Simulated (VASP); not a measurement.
# Li15Ta16HO48 (a cell with a defect) in VASP: a series of runs, part 2 of 2

VASP 6.6.1. Earlier steps stand in the parts before.

### Step 3. Single point, HSE06

Input file POSCAR:

```
Li15Ta16HO48
1.0
    5.1915498800      2.9973426800      9.2815088600
   -5.1915498800      2.9973426800      9.2815088600
    0.0000000000     -5.9946854700      9.2815088200
Li Ta O H
15 16 48 1
Direct
    0.3587396730      0.3587396730      0.3587396730
    0.1087396730      0.1087396730      0.1087396730
    0.3587396730      0.3587396730      0.8587396730
    0.1087396730      0.1087396730      0.6087396730
    0.3587396730      0.8587396730      0.3587396730
    0.1087396730      0.6087396730      0.1087396730
    0.3587396730      0.8587396730      0.8587396730
    0.1087396730      0.6087396730      0.6087396730
    0.8587396730      0.3587396730      0.3587396730
    0.6087396730      0.1087396730      0.1087396730
    0.8587396730      0.3587396730      0.8587396730
    0.6087396730      0.1087396730      0.6087396730
    0.8587396730      0.8587396730      0.3587396730
    0.6087396730      0.6087396730      0.1087396730
    0.8587396730      0.8587396730      0.8587396730
    0.4998066770      0.4998066770      0.4998066770
    0.2498066770      0.2498066770      0.2498066770
    0.4998066770      0.4998066770      0.9998066770
    0.2498066770      0.2498066770      0.7498066770
    0.4998066770      0.9998066770      0.4998066770
    0.2498066770      0.7498066770      0.2498066770
    0.4998066770      0.9998066770      0.9998066770
    0.2498066770      0.7498066770      0.7498066770
    0.9998066770      0.4998066770      0.4998066770
    0.7498066770      0.2498066770      0.2498066770
    0.9998066770      0.4998066770      0.9998066770
    0.7498066770      0.2498066770      0.7498066770
    0.9998066770      0.9998066770      0.4998066770
    0.7498066770      0.7498066770      0.2498066770
    0.9998066770      0.9998066770      0.9998066770
    0.7498066770      0.7498066770      0.7498066770
    0.1366133030      0.3187606190      0.4405297280
    0.3187606190      0.4405297280      0.1366133030
    0.4405297280      0.1366133030      0.3187606190
    0.1905297280      0.0687606190      0.3866133030
    0.3866133030      0.1905297280      0.0687606190
    0.0687606190      0.3866133030      0.1905297280
    0.1366133030      0.3187606190      0.9405297280
    0.3187606190      0.4405297280      0.6366133030
    0.4405297280      0.1366133030      0.8187606190
    0.1905297280      0.0687606190      0.8866133030
    0.3866133030      0.1905297280      0.5687606190
    0.0687606190      0.3866133030      0.6905297280
    0.1366133030      0.8187606190      0.4405297280
    0.3187606190      0.9405297280      0.1366133030
    0.4405297280      0.6366133030      0.3187606190
    0.1905297280      0.5687606190      0.3866133030
    0.3866133030      0.6905297280      0.0687606190
    0.0687606190      0.8866133030      0.1905297280
    0.1366133030      0.8187606190      0.9405297280
    0.3187606190      0.9405297280      0.6366133030
    0.4405297280      0.6366133030      0.8187606190
    0.1905297280      0.5687606190      0.8866133030
    0.3866133030      0.6905297280      0.5687606190
    0.0687606190      0.8866133030      0.6905297280
    0.6366133030      0.3187606190      0.4405297280
    0.8187606190      0.4405297280      0.1366133030
    0.9405297280      0.1366133030      0.3187606190
    0.6905297280      0.0687606190      0.3866133030
    0.8866133030      0.1905297280      0.0687606190
    0.5687606190      0.3866133030      0.1905297280
    0.6366133030      0.3187606190      0.9405297280
    0.8187606190      0.4405297280      0.6366133030
    0.9405297280      0.1366133030      0.8187606190
    0.6905297280      0.0687606190      0.8866133030
    0.8866133030      0.1905297280      0.5687606190
    0.5687606190      0.3866133030      0.6905297280
    0.6366133030      0.8187606190      0.4405297280
    0.8187606190      0.9405297280      0.1366133030
    0.9405297280      0.6366133030      0.3187606190
    0.6905297280      0.5687606190      0.3866133030
    0.8866133030      0.6905297280      0.0687606190
    0.5687606190      0.8866133030      0.1905297280
    0.6366133030      0.8187606190      0.9405297280
    0.8187606190      0.9405297280      0.6366133030
    0.9405297280      0.6366133030      0.8187606190
    0.6905297280      0.5687606190      0.8866133030
    0.8866133030      0.6905297280      0.5687606190
    0.5687606190      0.8866133030      0.6905297280
    0.5226087280      0.6234283030      0.7176136190
```

Input file INCAR.step1:

```
SYSTEM = Li15Ta16HO48
PREC = Accurate
ENCUT = 520
EDIFF = 1E-5
ISMEAR = -1
SIGMA = 0.01
LREAL = Auto
LASPH = .True.
NELM = 60
ALGO = Normal
ISIF = 2
LWAVE = .True.
LCHARG = .False.
NBANDS = 301
GGA = PE
LUSENCCL = .False.
```

Input file INCAR.step2:

```
SYSTEM = Li15Ta16HO48
PREC = Accurate
ENCUT = 520
EDIFF = 1E-6
ISMEAR = -1
SIGMA = 0.01
LREAL = Auto
LASPH = .True.
NELM = 60
ALGO = Normal
ISIF = 2
LWAVE = .False.
LCHARG = .False.
GGA = PE
LHFCALC = .True.
HFSCREEN = 0.2079
PRECFOCK = Fast
NBANDS = 301
ISTART = 1
LUSENCCL = .False.
```

Input file KPOINTS:

```
regular mesh
0
Gamma
  1 1 1
  0 0 0
```

Potentials or basis: VASP PAW PBE potentials, release 64 (Li_sv, Ta_pv, O, H).

Started as:

```bash
> cat potpaw_PBE.64/Li_sv/POTCAR potpaw_PBE.64/Ta_pv/POTCAR potpaw_PBE.64/O/POTCAR potpaw_PBE.64/H/POTCAR > POTCAR
> cp INCAR.step1 INCAR
> mpirun -np 1 vasp_gam > vasp.out
> cp INCAR.step2 INCAR
> mpirun -np 1 vasp_gam > vasp.out
```

OUTCAR:

```text
SYSTEM = Li15Ta16HO48
   PREC = Accurate
   ENCUT = 520
   EDIFF = 1E-6
   ISMEAR = -1
   LREAL = Auto
   LASPH = .True.
   NELM = 60
   ISIF = 2
   GGA = PE
   LHFCALC = .True.
   HFSCREEN = 0.2079
   PRECFOCK = Fast
   ISTART = 1

 ion  position               nearest neighbor table
   1  0.359  0.359  0.359-  42 2.07  61 2.07  47 2.07  17 3.03  18 3.08  24 3.08  20 3.08
   2  0.109  0.109  0.109-  58 2.07  38 2.07  45 2.07  30 3.03  19 3.08  21 3.08  25 3.08
   3  0.359  0.359  0.859-  36 2.07  67 2.07  53 2.07  19 3.03  16 3.08  26 3.08  22 3.08
   4  0.109  0.109  0.609-  64 2.07  32 2.07  51 2.07  28 3.03  17 3.08  23 3.08  27 3.08
   5  0.359  0.859  0.359-  54 2.07  73 2.07  35 2.07  21 3.03  22 3.08  28 3.08  16 3.08
   6  0.109  0.609  0.109-  70 2.07  50 2.07  33 2.07  26 3.03  23 3.08  29 3.08  17 3.08
   7  0.359  0.859  0.859-  48 2.07  79 2.07  41 2.07  23 3.03  20 3.08  30 3.08  18 3.08
   8  0.109  0.609  0.609-  76 2.07  44 2.07  39 2.07  24 3.03  21 3.08  31 3.08  19 3.08
   9  0.859  0.359  0.359-  66 2.07  37 2.07  71 2.07  25 3.03  26 3.08  28 3.08  16 3.08
  10  0.609  0.109  0.109-  34 2.07  62 2.07  69 2.07  22 3.03  27 3.08  29 3.08  17 3.08
[... 421 lines left out ...]
      2     -44.9189      2.00000
      3     -44.8735      2.00000
      4     -44.8693      2.00000
      5     -44.8324      2.00000
      6     -44.8225      2.00000
[... 259 lines left out ...]
    266       6.3949      0.00000
    267       6.4121      0.00000
 [bands above 267 left out]

------------------------ aborting loop because EDIFF is reached ----------------------------------------

  FORCE on cell =-STRESS in cart. coord.  units (eV):
  Direction    XX          YY          ZZ          XY          YZ          ZX
  --------------------------------------------------------------------------------------
  -------------------------------------------------------------------------------------
  Total      -33.0075460    -35.5113082    -30.2534372     -3.4903985     -1.8612961      4.2724751
  in kB      -61.0267935    -65.6559343    -55.9347934     -6.4533070     -3.4413020      7.8992682
  external PRESSURE =     -60.8725071 kB  Pullay stress =       0.0000000 kB

 VOLUME and BASIS-vectors are now :
 -----------------------------------------------------------------------------
  energy-cutoff  :      520.00
  volume of cell :      866.57
      direct lattice vectors                 reciprocal lattice vectors
     5.191549880  2.997342680  9.281508860     0.096310353  0.055604808  0.035913701
    -5.191549880  2.997342680  9.281508860    -0.096310353  0.055604808  0.035913701
     0.000000000 -5.994685470  9.281508820     0.000000000 -0.111209616  0.035913701

 POSITION                                       TOTAL-FORCE (eV/Angst)
 -----------------------------------------------------------------------------------
      0.00000     -0.00000      9.98894         0.005244     -0.109262      0.028424
      0.00000     -0.00000      3.02780         0.005417      0.009148      0.008443
      0.00000     -2.99734     14.62969         0.084968      0.050156     -0.110168
      0.00000     -2.99734      7.66856        -0.065773      0.029506      0.019428
     -2.59577      1.49867     14.62969         0.068482      0.028980      0.047296
     -2.59577      1.49867      7.66856        -0.170989     -0.176877     -0.050418
[... 72 lines left out ...]
     -1.65015      0.22275     19.91722         0.228547     -0.099209      0.127008
     -0.52341     -0.86680     17.29749         0.049547     -0.399330      0.483902
 -----------------------------------------------------------------------------------
    total drift:                                0.000232      0.000298      0.159798

  FREE ENERGIE OF THE ION-ELECTRON SYSTEM (eV)
  ---------------------------------------------------
  free  energy   TOTEN  =      -807.2576100261 eV

  energy  without entropy=     -807.2576100261  energy(sigma->0) =     -807.25761003
```

OUTCAR.step1:

```text
SYSTEM = Li15Ta16HO48
   PREC = Accurate
   ENCUT = 520
   EDIFF = 1E-5
   ISMEAR = -1
   LREAL = Auto
[... 723 lines left out ...]
     -2.59577      1.49867      7.66856        -0.159467     -0.159186     -0.042344
[... 72 lines left out ...]
     -1.65015      0.22275     19.91722        -0.045187     -0.214927      0.097730
     -0.52341     -0.86680     17.29749         0.238666     -0.040598      0.340501
 -----------------------------------------------------------------------------------
    total drift:                                0.000174      0.000377      0.160252

  FREE ENERGIE OF THE ION-ELECTRON SYSTEM (eV)
  ---------------------------------------------------
  free  energy   TOTEN  =      -672.7117419095 eV

  energy  without entropy=     -672.7117419095  energy(sigma->0) =     -672.71174191
```

OSZICAR.step1:

```text
N       E                     dE             d eps       ncg     rms          rms(c)
DAV:   1     0.700291581623E+04    0.70029E+04   -0.31527E+05   602   0.188E+03
DAV:   2     0.426082205798E+02   -0.69603E+04   -0.66401E+04   730   0.541E+02
DAV:   3    -0.757316702800E+03   -0.79992E+03   -0.79043E+03   687   0.183E+02
DAV:   4    -0.800908141421E+03   -0.43591E+02   -0.43465E+02   780   0.384E+01
DAV:   5    -0.807992999889E+03   -0.70849E+01   -0.70811E+01  1140   0.106E+01    0.136E+02
DAV:   6    -0.674313458461E+03    0.13368E+03   -0.69852E+02   716   0.545E+01    0.524E+01
DAV:   7    -0.673155646190E+03    0.11578E+01   -0.41752E+01   716   0.125E+01    0.300E+01
DAV:   8    -0.672761674293E+03    0.39397E+00   -0.55451E+00   820   0.536E+00    0.335E+00
DAV:   9    -0.672699975220E+03    0.61699E-01   -0.55065E-01   844   0.166E+00    0.952E-01
DAV:  10    -0.672708178946E+03   -0.82037E-02   -0.10524E-01   836   0.723E-01    0.525E-01
DAV:  11    -0.672709872149E+03   -0.16932E-02   -0.14381E-02   900   0.316E-01    0.223E-01
DAV:  12    -0.672711495858E+03   -0.16237E-02   -0.38811E-03   724   0.142E-01    0.917E-02
DAV:  13    -0.672711697787E+03   -0.20193E-03   -0.59354E-04   860   0.555E-02    0.576E-02
DAV:  14    -0.672711733816E+03   -0.36029E-04   -0.14649E-04   724   0.249E-02    0.160E-02
DAV:  15    -0.672711741909E+03   -0.80930E-05   -0.24048E-05   492   0.113E-02
   1 F= -.67271174E+03 E0= -.67271174E+03  d E =-.228019E-12
```

It took 19 min on 1 × NVIDIA H100 80GB with 1 thread of AMD EPYC 7R13 (Zen 3), shared host; peak memory 1.9 GiB.

What came out:

```yaml
Free_energy: -807.2576 eV
Largest_force: 4.618 eV/Å
Band_gap_on_the_k_mesh: 4.78 eV
```

Forces in eV/Å, atoms in the order of the input:
```
Li   0.005 -0.109  0.028
Li   0.005  0.009  0.008
Li   0.085  0.050 -0.110
Li  -0.066  0.030  0.019
Li   0.068  0.029  0.047
Li  -0.171 -0.177 -0.050
Li  -0.332  0.129  0.293
Li   0.021 -0.006 -0.024
Li  -0.133 -0.042  0.086
Li   0.082 -0.103 -0.056
Li   0.054  0.135 -0.044
Li  -0.032  0.014  0.021
Li  -0.014 -0.088 -0.106
Li   0.007 -0.018  0.120
Li  -0.026 -0.056  0.007
Ta   0.416  0.287  0.807
Ta   0.154 -0.560 -0.551
Ta   2.627 -3.196  2.051
Ta  -0.109  0.207 -0.350
Ta   1.046  0.400 -0.812
Ta  -0.195 -0.487 -0.003
Ta   0.131 -0.003 -0.168
Ta  -2.370  0.847 -2.633
Ta  -0.759 -0.740 -1.076
Ta   0.280 -0.258 -0.055
Ta  -0.213 -0.241 -0.384
Ta  -0.655  1.149 -0.513
Ta  -0.206  0.091 -0.366
Ta   0.159 -1.643 -0.236
Ta  -0.433 -0.121 -0.325
Ta   0.028  0.565 -0.256
O    0.055  0.320 -0.006
O    0.157  1.006  0.450
O   -0.244 -0.086  0.047
O   -0.232  0.167  0.125
O   -0.090 -0.210  0.190
O    0.290  0.218  0.164
O   -0.223  0.099  0.161
O    0.145 -0.032  0.022
O    0.003 -0.272  0.102
O   -0.128  0.007  0.049
O   -0.068 -0.255  0.187
O    0.338  0.065  0.280
O   -0.187  0.161  0.079
O    0.196  0.058  0.024
O   -0.197 -0.119 -0.115
O   -0.156  0.384  0.277
O    0.380  0.237 -0.585
O    0.286  0.170  0.144
O    0.499  0.294  0.035
O    0.354 -0.453 -0.044
O    0.258  2.335 -0.814
O   -0.065  0.336  0.491
O   -0.590 -0.947  0.424
O    0.627 -0.006  0.343
O   -0.087  0.190 -0.088
O    0.246  0.170  0.034
O    0.008 -0.238  0.073
O   -0.291  0.268  0.260
O   -0.011 -0.229  0.076
O   -0.225  0.533 -0.430
O   -1.115 -0.058  0.575
O    0.955  0.105  0.447
O    0.162 -0.409  0.216
O   -0.166 -0.035  0.084
O    0.174 -0.281  0.021
O    0.395 -0.312 -0.062
O   -1.064  0.526  0.587
O    0.220  0.475  0.318
O    0.122 -0.024  0.187
O   -0.261  0.629 -0.408
O    0.255  0.066 -0.054
O   -0.034  0.281 -0.054
O   -0.156  0.128  0.021
O    0.247  0.084  0.098
O   -0.011 -0.247  0.107
O   -0.388 -0.325 -0.414
O   -0.113 -0.367  0.397
O    0.229 -0.099  0.127
H    0.050 -0.399  0.484
```

Levels at points of the mesh, in eV from the valence-band top:
| k point | band 251 | band 252 | band 253 | band 254 | band 255 | band 256 | band 257 | band 258 | band 259 | band 260 |
| --- | --- | --- | --- | --- | --- | --- | --- | --- | --- | --- |
| (0.00, 0.00, 0.00) | -0.27 | -0.23 | -0.15 | -0.07 | 0.00 | 4.78 | 4.86 | 4.99 | 5.08 | 5.13 |

Caveat: the k points lie up to 0.73 Å⁻¹ apart; the cutoff is under 1.25 times the usual one of these potentials, so pressure, stress and relaxed cells hold a basis-set (Pulay) error; the PAW data sets were made with another functional, which shifts forces and pressure a little; spin-orbit coupling is left out, which moves the levels of the heavy elements.
